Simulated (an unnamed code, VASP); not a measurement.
# Cross-check of CuF2 (CuF2 monolayer) between VASP and the unnamed code, part 2 of 3

Wanted: the spread between two codes on one cell, functional and k mesh. The cell is taken from a series of runs on this material, whose earlier steps may have relaxed, scaled, displaced or heated it; both programs get it as it stands.

VASP 6.6.1 and the unnamed code.

So far: The structure; the unnamed code: single point, LDA, DFT+U, pair 1.

## Step 3: VASP: single point, LDA, DFT+U, pair 1

Level of this step: LDA, DFT+U (Cu d 9 eV), spin-polarised from a ferromagnetic start; plane waves and PAW (Cu, F) (VASP).

The same cell, functional (in two slightly different forms), mesh and smearing now go to VASP, with its own data sets.

Lines of VASP's logs that name or quote its potential files are left out.

Input file INCAR:

```
SYSTEM = CuF2
PREC = Accurate
ENCUT = 520
EDIFF = 1E-06
NELM = 200
ISMEAR = -1
SIGMA = 0.05
LREAL = .FALSE.
ALGO = Normal
GGA = PW92
NBANDS = 36
ISPIN = 2
MAGMOM = 0.81 0.81 0.08 0.08 0.08 0.08
LDAU = .TRUE.
LDAUTYPE = 2
LDAUL = 2 -1
LDAUU = 9 0
LDAUJ = 0 0
LDAUPRINT = 1
LASPH = .TRUE.
LMAXMIX = 4
LORBIT = 11
LWAVE = .FALSE.
LCHARG = .FALSE.
ISIF = 2
GGA_COMPAT = .FALSE.
KPAR = 2
```

Input file POSCAR:

```
CuF2
1.0
    3.7327980000      3.7327980000      0.0000000000
    0.0000000000      7.4655960000      0.0000000000
    0.0000000000      0.0000000000     15.0000000000
Cu F
2 4
Direct
    0.0000000000      0.0000000000      0.5000000000
    0.0000000000      0.5000000000      0.5000000000
    0.5000000000      0.7500000000      0.5000000000
    0.5000000000      0.2500000000      0.5000000000
    0.0000000000      0.2500000000      0.5000000000
    0.0000000000      0.7500000000      0.5000000000
```

Input file KPOINTS:

```
Automatic mesh
0
Gamma
9 9 1
0 0 0
```

The projector-augmented-wave data sets are Cu and F (LDA family, release 64).

Command:

```bash
mpirun -np 2 vasp_std
```

Numbers of over 12 decimals in the logs are rounded to 6 here.

What it wrote:

```text
[banner, memory and clock lines left out]
running    2 mpi-ranks, on    1 nodes
 distrk:  each k-point on    1 cores,    2 groups
 distr:  one band on    1 cores,    1 groups

 POSCAR found type information on POSCAR CuF
 POSCAR found :  2 types and       6 ions
|                                                                             |
|               ----> ADVICE to this user running VASP <----                  |
|                                                                             |
|     You enforced a specific xc type in the INCAR file but a different       |
|     [... a line on the potential file left out ...]
|     I HOPE YOU KNOW WHAT YOU ARE DOING!                                     |
|                                                                             |

 LDA part: xc-table for (Slater(with rela. corr.)+PW92), standard interpolation
 POSCAR, INCAR and KPOINTS ok, starting setup
 FFT: planning ... GRIDC
 FFT: planning ... GRID_SOFT
 FFT: planning ... GRID
 WAVECAR not read
 entering main loop
       N       E                     dE             d eps       ncg     rms          rms(c)
DAV:   1     0.545806726609E+03    0.54581E+03   -0.19175E+04  2160   0.113E+03
DAV:   2     0.799147848317E+02   -0.46589E+03   -0.42186E+03  2808   0.299E+02
DAV:   3    -0.191106582123E+02   -0.99025E+02   -0.96787E+02  2588   0.167E+02
DAV:   4    -0.240074433606E+02   -0.48968E+01   -0.48847E+01  2780   0.510E+01
DAV:   5    -0.241217177598E+02   -0.11427E+00   -0.11426E+00  2524   0.671E+00    0.130E+01
DAV:   6    -0.220877351544E+02    0.20340E+01   -0.21103E+01  3160   0.106E+02    0.496E+00
DAV:   7    -0.226843933343E+02   -0.59666E+00   -0.59748E+00  3036   0.183E+01    0.357E+00
DAV:   8    -0.227174152588E+02   -0.33022E-01   -0.39082E-01  3100   0.851E+00    0.210E+00
DAV:   9    -0.227573700302E+02   -0.39955E-01   -0.21887E-01  3256   0.106E+01    0.915E-01
DAV:  10    -0.227648907636E+02   -0.75207E-02   -0.73741E-02  3340   0.373E+00    0.301E-01
DAV:  11    -0.227680203314E+02   -0.31296E-02   -0.12840E-02  2812   0.141E+00    0.150E-01
DAV:  12    -0.227696640048E+02   -0.16437E-02   -0.86917E-04  2860   0.539E-01    0.101E-01
DAV:  13    -0.227709702443E+02   -0.13062E-02   -0.86654E-04  2752   0.567E-01    0.457E-02
DAV:  14    -0.227716389134E+02   -0.66867E-03   -0.29610E-04  3004   0.248E-01    0.318E-02
[...]
DAV:  19    -0.227734256522E+02   -0.27133E-03   -0.13773E-05  2272   0.238E-02    0.505E-03
DAV:  20    -0.227735388766E+02   -0.11322E-03   -0.58138E-06  2508   0.244E-02    0.381E-03
DAV:  21    -0.227735972612E+02   -0.58385E-04   -0.25030E-06  1788   0.103E-02    0.155E-03
DAV:  22    -0.227736393499E+02   -0.42089E-04   -0.20821E-06  1884   0.879E-03    0.214E-03
DAV:  23    -0.227736431036E+02   -0.37538E-05   -0.20198E-07  1632   0.570E-03    0.931E-04
DAV:  24    -0.227736466999E+02   -0.35962E-05   -0.49228E-07  1468   0.579E-03    0.901E-04
DAV:  25    -0.227736478305E+02   -0.11306E-05   -0.12134E-07  1580   0.489E-03    0.569E-04
DAV:  26    -0.227736487804E+02   -0.94987E-06   -0.58231E-08  1476   0.274E-03
   1 F= -.22773649E+02 E0= -.22773649E+02  d E =-.403397E-10  mag=     2.0000
```

From OUTCAR (step 3):

```text
ion  position               nearest neighbor table
   1  0.000  0.000  0.500-   3 1.87   5 1.87   6 1.87   4 1.87
   2  0.000  0.500  0.500-   4 1.87   5 1.87   6 1.87   3 1.87
   3  0.500  0.750  0.500-   2 1.87   1 1.87
   4  0.500  0.250  0.500-   1 1.87   2 1.87
   5  0.000  0.250  0.500-   1 1.87   2 1.87
   6  0.000  0.750  0.500-   1 1.87   2 1.87

  LATTYP: Found a simple tetragonal cell.
 ALAT       =     5.2789735572
 C/A-ratio  =     2.8414614768

 Subroutine GETGRP returns: Found 16 space group operations
 (whereof 16 operations were pure point group operations)

The static configuration has the point symmetry D_4h.

 Found     15 irreducible k-points:

   k-points           NKPTS =     15   k-points in BZ     NKDIM =     15   number of bands    NBANDS=     36

   dimension x,y,z NGX =    40 NGY =   56 NGZ =  112
   dimension x,y,z NGXF=    80 NGYF=  112 NGZF=  224

   ENCUT  =  520.0 eV  38.22 Ry    6.18 a.u.   9.82 13.88 27.89*2*pi/ulx,y,z

   NELECT =      50.0000    total number of electrons

 k-points in reciprocal lattice and weights: Automatic mesh
   0.00000000  0.00000000  0.00000000       0.012
   0.11111111  0.00000000  0.00000000       0.049
   0.22222222  0.00000000  0.00000000       0.049
   0.33333333  0.00000000  0.00000000       0.049
   0.44444444  0.00000000  0.00000000       0.049
   0.00000000  0.11111111  0.00000000       0.049
   0.22222222  0.11111111  0.00000000       0.099
   0.33333333  0.11111111  0.00000000       0.099
   0.44444444  0.11111111  0.00000000       0.099
[...]
0.44444444  0.33333333  0.00000000       0.099
   0.00000000  0.44444444  0.00000000       0.049

atom =   1  type =  1  l = 2

 onsite density matrix

spin component  1

  0.9946 -0.0000 -0.0000  0.0000  0.0000
 -0.0000  0.9863 -0.0000 -0.0000 -0.0000
 -0.0000 -0.0000  0.9801  0.0000  0.0000
  0.0000 -0.0000  0.0000  0.9863 -0.0000
  0.0000 -0.0000  0.0000 -0.0000  1.0521

spin component  2

  0.9940 -0.0000 -0.0000 -0.0000 -0.0000
 -0.0000  0.9855  0.0000 -0.0000  0.0000
 -0.0000  0.0000  0.9771 -0.0000  0.0000
 -0.0000 -0.0000 -0.0000  0.9855  0.0000
 -0.0000  0.0000  0.0000  0.0000  0.1857

 occupancies and eigenvectors

  o =  0.1857  v =  0.0000  0.0000  0.0000  0.0000  0.0000  0.0000 -0.0000  0.0000  0.0000 -1.0000      0.0000  0.0000  0.0000  0.0000  0.0000  0.0000  0.0000  0.0000  0.0000  0.0000
  o =  0.9771  v =  0.0000  0.0000  0.0000  0.0000  0.0000  0.0000  0.0000 -1.0000 -0.0000 -0.0000      0.0000  0.0000  0.0000  0.0000  0.0000  0.0000  0.0000  0.0000  0.0000  0.0000
  o =  0.9801  v =  0.0000 -0.0000  1.0000 -0.0000 -0.0000  0.0000  0.0000  0.0000  0.0000  0.0000      0.0000  0.0000  0.0000  0.0000  0.0000  0.0000  0.0000  0.0000  0.0000  0.0000
  o =  0.9855  v =  0.0000  0.0000  0.0000  0.0000  0.0000  0.0000  0.6278  0.0000 -0.7784  0.0000      0.0000  0.0000  0.0000  0.0000  0.0000  0.0000  0.0000  0.0000  0.0000  0.0000
  o =  0.9855  v =  0.0000  0.0000  0.0000  0.0000  0.0000  0.0000  0.7784  0.0000  0.6278  0.0000      0.0000  0.0000  0.0000  0.0000  0.0000  0.0000  0.0000  0.0000  0.0000  0.0000
  o =  0.9863  v =  0.0000  0.9881  0.0000  0.1538 -0.0000  0.0000  0.0000  0.0000  0.0000  0.0000      0.0000  0.0000  0.0000  0.0000  0.0000  0.0000  0.0000  0.0000  0.0000  0.0000
  o =  0.9863  v =  0.0000  0.1538  0.0000 -0.9881 -0.0000  0.0000  0.0000  0.0000  0.0000  0.0000      0.0000  0.0000  0.0000  0.0000  0.0000  0.0000  0.0000  0.0000  0.0000  0.0000
  o =  0.9940  v =  0.0000  0.0000  0.0000  0.0000  0.0000  1.0000  0.0000  0.0000  0.0000  0.0000      0.0000  0.0000  0.0000  0.0000  0.0000  0.0000  0.0000  0.0000  0.0000  0.0000
  o =  0.9946  v =  1.0000  0.0000  0.0000  0.0000  0.0000  0.0000  0.0000  0.0000  0.0000  0.0000      0.0000  0.0000  0.0000  0.0000  0.0000  0.0000  0.0000  0.0000  0.0000  0.0000
  o =  1.0521  v =  0.0000  0.0000 -0.0000  0.0000 -1.0000  0.0000  0.0000  0.0000  0.0000  0.0000      0.0000  0.0000  0.0000  0.0000  0.0000  0.0000  0.0000  0.0000  0.0000  0.0000

atom =   2  type =  1  l = 2

 onsite density matrix

spin component  1

  0.9946  0.0000  0.0000 -0.0000 -0.0000
  0.0000  0.9863 -0.0000  0.0000 -0.0000
  0.0000 -0.0000  0.9801  0.0000 -0.0000
 -0.0000  0.0000  0.0000  0.9863 -0.0000
 -0.0000 -0.0000 -0.0000 -0.0000  1.0521

spin component  2

  0.9940 -0.0000  0.0000  0.0000  0.0000
 -0.0000  0.9855  0.0000  0.0000  0.0000
  0.0000  0.0000  0.9771 -0.0000 -0.0000
  0.0000  0.0000 -0.0000  0.9855  0.0000
  0.0000  0.0000 -0.0000  0.0000  0.1857

 occupancies and eigenvectors

  o =  0.1857  v =  0.0000  0.0000  0.0000  0.0000  0.0000  0.0000 -0.0000 -0.0000 -0.0000  1.0000      0.0000  0.0000  0.0000  0.0000  0.0000  0.0000  0.0000  0.0000  0.0000  0.0000
  o =  0.9771  v =  0.0000  0.0000  0.0000  0.0000  0.0000  0.0000  0.0000  1.0000  0.0000  0.0000      0.0000  0.0000  0.0000  0.0000  0.0000  0.0000  0.0000  0.0000  0.0000  0.0000
  o =  0.9801  v =  0.0000  0.0000 -1.0000 -0.0000  0.0000  0.0000  0.0000  0.0000  0.0000  0.0000      0.0000  0.0000  0.0000  0.0000  0.0000  0.0000  0.0000  0.0000  0.0000  0.0000
  o =  0.9855  v =  0.0000  0.0000  0.0000  0.0000  0.0000  0.0000  0.9659 -0.0000 -0.2589 -0.0000      0.0000  0.0000  0.0000  0.0000  0.0000  0.0000  0.0000  0.0000  0.0000  0.0000
  o =  0.9855  v =  0.0000  0.0000  0.0000  0.0000  0.0000  0.0000  0.2589 -0.0000  0.9659 -0.0000      0.0000  0.0000  0.0000  0.0000  0.0000  0.0000  0.0000  0.0000  0.0000  0.0000
  o =  0.9863  v =  0.0000 -0.3188 -0.0000  0.9478 -0.0000  0.0000  0.0000  0.0000  0.0000  0.0000      0.0000  0.0000  0.0000  0.0000  0.0000  0.0000  0.0000  0.0000  0.0000  0.0000
  o =  0.9863  v =  0.0000  0.9478  0.0000  0.3188  0.0000  0.0000  0.0000  0.0000  0.0000  0.0000      0.0000  0.0000  0.0000  0.0000  0.0000  0.0000  0.0000  0.0000  0.0000  0.0000
  o =  0.9940  v =  0.0000  0.0000  0.0000  0.0000  0.0000  1.0000  0.0000  0.0000  0.0000  0.0000      0.0000  0.0000  0.0000  0.0000  0.0000  0.0000  0.0000  0.0000  0.0000  0.0000
  o =  0.9946  v =  1.0000  0.0000  0.0000  0.0000  0.0000  0.0000  0.0000  0.0000  0.0000  0.0000      0.0000  0.0000  0.0000  0.0000  0.0000  0.0000  0.0000  0.0000  0.0000  0.0000
  o =  1.0521  v =  0.0000  0.0000 -0.0000  0.0000 -1.0000  0.0000  0.0000  0.0000  0.0000  0.0000      0.0000  0.0000  0.0000  0.0000  0.0000  0.0000  0.0000  0.0000  0.0000  0.0000

 average (electrostatic) potential at core
       1 -76.9739       2 -76.9739       3 -82.9472       4 -82.9472       5 -82.9472
       6 -82.9472

 E-fermi :  -5.4128

 spin component 1
 k-point     1 :       0.0000    0.0000    0.0000
  band No.  band energies     occupation
    ...
     22      -7.5628      1.00000
     23      -7.4272      1.00000
     24      -7.4271      1.00000
     25      -6.6750      1.00000
     26      -6.4335      1.00000
     27      -1.4801      0.00000
     28       0.6229      0.00000
     29       1.2993      0.00000
     30       2.2290      0.00000
     31       2.7451      0.00000
    ...

 k-point     2 :       0.1111    0.0000    0.0000
  band No.  band energies     occupation
    ...
     22      -7.5673      1.00000
     23      -7.4973      1.00000
     24      -7.4245      1.00000
     25      -6.7522      1.00000
     26      -6.6097      1.00000
     27      -1.2627      0.00000
     28       0.7208      0.00000
     29       1.4369      0.00000
     30       2.2030      0.00000
     31       2.6540      0.00000
    ...

 k-point     3 :       0.2222    0.0000    0.0000
  band No.  band energies     occupation
    ...
     22      -7.6486      1.00000
     23      -7.5784      1.00000
     24      -7.4178      1.00000
     25      -7.1163      1.00000
     26      -6.9538      1.00000
     27      -0.6721      0.00000
     28       1.0052      0.00000
     29       1.8461      0.00000
     30       1.9417      0.00000
     31       2.1311      0.00000
    ...

 k-point     4 :       0.3333    0.0000    0.0000
  band No.  band energies     occupation
    ...
     22      -7.8602      1.00000
     23      -7.6227      1.00000
     24      -7.5910      1.00000
     25      -7.4101      1.00000
     26      -7.1998      1.00000
     27       0.1476      0.00000
     28       1.4179      0.00000
     29       1.4395      0.00000
     30       2.0420      0.00000
     31       2.5068      0.00000
    ...

 k-point     5 :       0.4444    0.0000    0.0000
  band No.  band energies     occupation
    ...
     22      -8.0768      1.00000
     23      -7.6032      1.00000
     24      -7.5992      1.00000
     25      -7.4051      1.00000
     26      -7.3780      1.00000
     27       0.9513      0.00000
     28       1.1506      0.00000
     29       1.8850      0.00000
     30       1.9811      0.00000
     31       2.8828      0.00000
    ...

 k-point     6 :       0.0000    0.1111    0.0000
  band No.  band energies     occupation
    ...
     22      -7.5659      1.00000
     23      -7.4843      1.00000
     24      -7.4033      1.00000
     25      -6.7191      1.00000
     26      -6.5165      1.00000
     27      -1.3704      0.00000
     28       0.6720      0.00000
     29       1.3681      0.00000
     30       2.2134      0.00000
     31       2.7972      0.00000
    ...

  Total       -5.7008471     -5.7008471     -0.1685990      0.0000000      0.0000000      0.0000000
  in kB      -21.8504175    -21.8504175     -0.6462126      0.0000000      0.0000000      0.0000000
  external PRESSURE =     -14.7823492 kB  Pullay stress =       0.0000000 kB

  energy-cutoff  :      520.00
  volume of cell :      418.01
      direct lattice vectors                 reciprocal lattice vectors
     3.732798000  3.732798000  0.000000000     0.267895557  0.000000000  0.000000000
     0.000000000  7.465596000  0.000000000    -0.133947779  0.133947779  0.000000000
     0.000000000  0.000000000 15.000000000     0.000000000  0.000000000  0.066666667

 POSITION                                       TOTAL-FORCE (eV/Angst)
 -----------------------------------------------------------------------------------
      0.00000      0.00000      7.50000         0.000000      0.000000     -0.000000
      0.00000      3.73280      7.50000        -0.000000      0.000000     -0.000000
      1.86640      7.46560      7.50000        -0.000000     -0.000000      0.000000
      1.86640      3.73280      7.50000        -0.000000      0.000000      0.000000
      0.00000      1.86640      7.50000         0.000000     -0.000000      0.000000
      0.00000      5.59920      7.50000         0.000000      0.000000      0.000000
 -----------------------------------------------------------------------------------
    total drift:                                0.000000      0.000000      0.000000

  FREE ENERGIE OF THE ION-ELECTRON SYSTEM (eV)
  ---------------------------------------------------
  free  energy   TOTEN  =       -22.7736487804 eV

  energy  without entropy=      -22.7736487803  energy(sigma->0) =      -22.77364878

 total charge
# of ion       s       p       d       tot
------------------------------------------
    1        0.323   0.371   9.105   9.800
    2        0.323   0.371   9.105   9.800
    3        1.719   4.358   0.000   6.077
    4        1.719   4.358   0.000   6.077
    5        1.719   4.358   0.000   6.077
    6        1.719   4.358   0.000   6.077
--------------------------------------------------
tot          7.522  18.176  18.211  43.908

 magnetization (x)
# of ion       s       p       d       tot
------------------------------------------
    1        0.008   0.009   0.870   0.887
    2        0.008   0.009   0.870   0.887
    3        0.005   0.054   0.000   0.059
    4        0.005   0.054   0.000   0.059
    5        0.005   0.054   0.000   0.059
    6        0.005   0.054   0.000   0.059
--------------------------------------------------
tot          0.034   0.235   1.741   2.010

[... 6 further parts left out ...]
```

The magnetic state follows from one typed start and may not be the lowest.

## Step 4: Comparison

Known differences besides the potentials themselves: VASP starts from the moments at which the unnamed code ended; U acts on the PAW sphere in VASP and on atomic orbitals in the unnamed code, so only states and trends compare; the data sets hold 66 valence electrons in the unnamed code (on its default PAW (the set named soft_2) files) and 50 in VASP; the cutoff is 420 eV in the unnamed code and 520 eV in VASP; VASP's log shows a relativistic correction to its local exchange, the unnamed code's none; site moments are counted in spheres of each program's own size. Total energies have different zeros and are not compared.

The two programs side by side:

```
          quantity  unnamed  VASP  difference
 total moment (μB)    2.00  2.00        0.00
moment on Cu1 (μB)    0.81  0.89       -0.08
moment on Cu2 (μB)    0.81  0.89       -0.08
 moment on F3 (μB)    0.08  0.06       +0.02
 moment on F4 (μB)    0.08  0.06       +0.02
 moment on F5 (μB)    0.08  0.06       +0.02
 moment on F6 (μB)    0.08  0.06       +0.02
```

Where the cell holds vacuum, a pressure given here is an average over it and none of the material.

(Continued in part 3 of 3.)

[Lines on the potential files, build, host, timing and source positions are cut from VASP's logs without a mark.]

[Logs are printed without paths, hosts, clocks, repeated set-up lines and the standing remarks that a program may print on its own settings, such as how far it seeks lower states.]

[Hosts, paths, dates, database ids (printed as entryN), source tags and the programs' standing remarks are cut or masked in the printed files.]

[VASP runs that did not converge can be left out without a line of their own.]
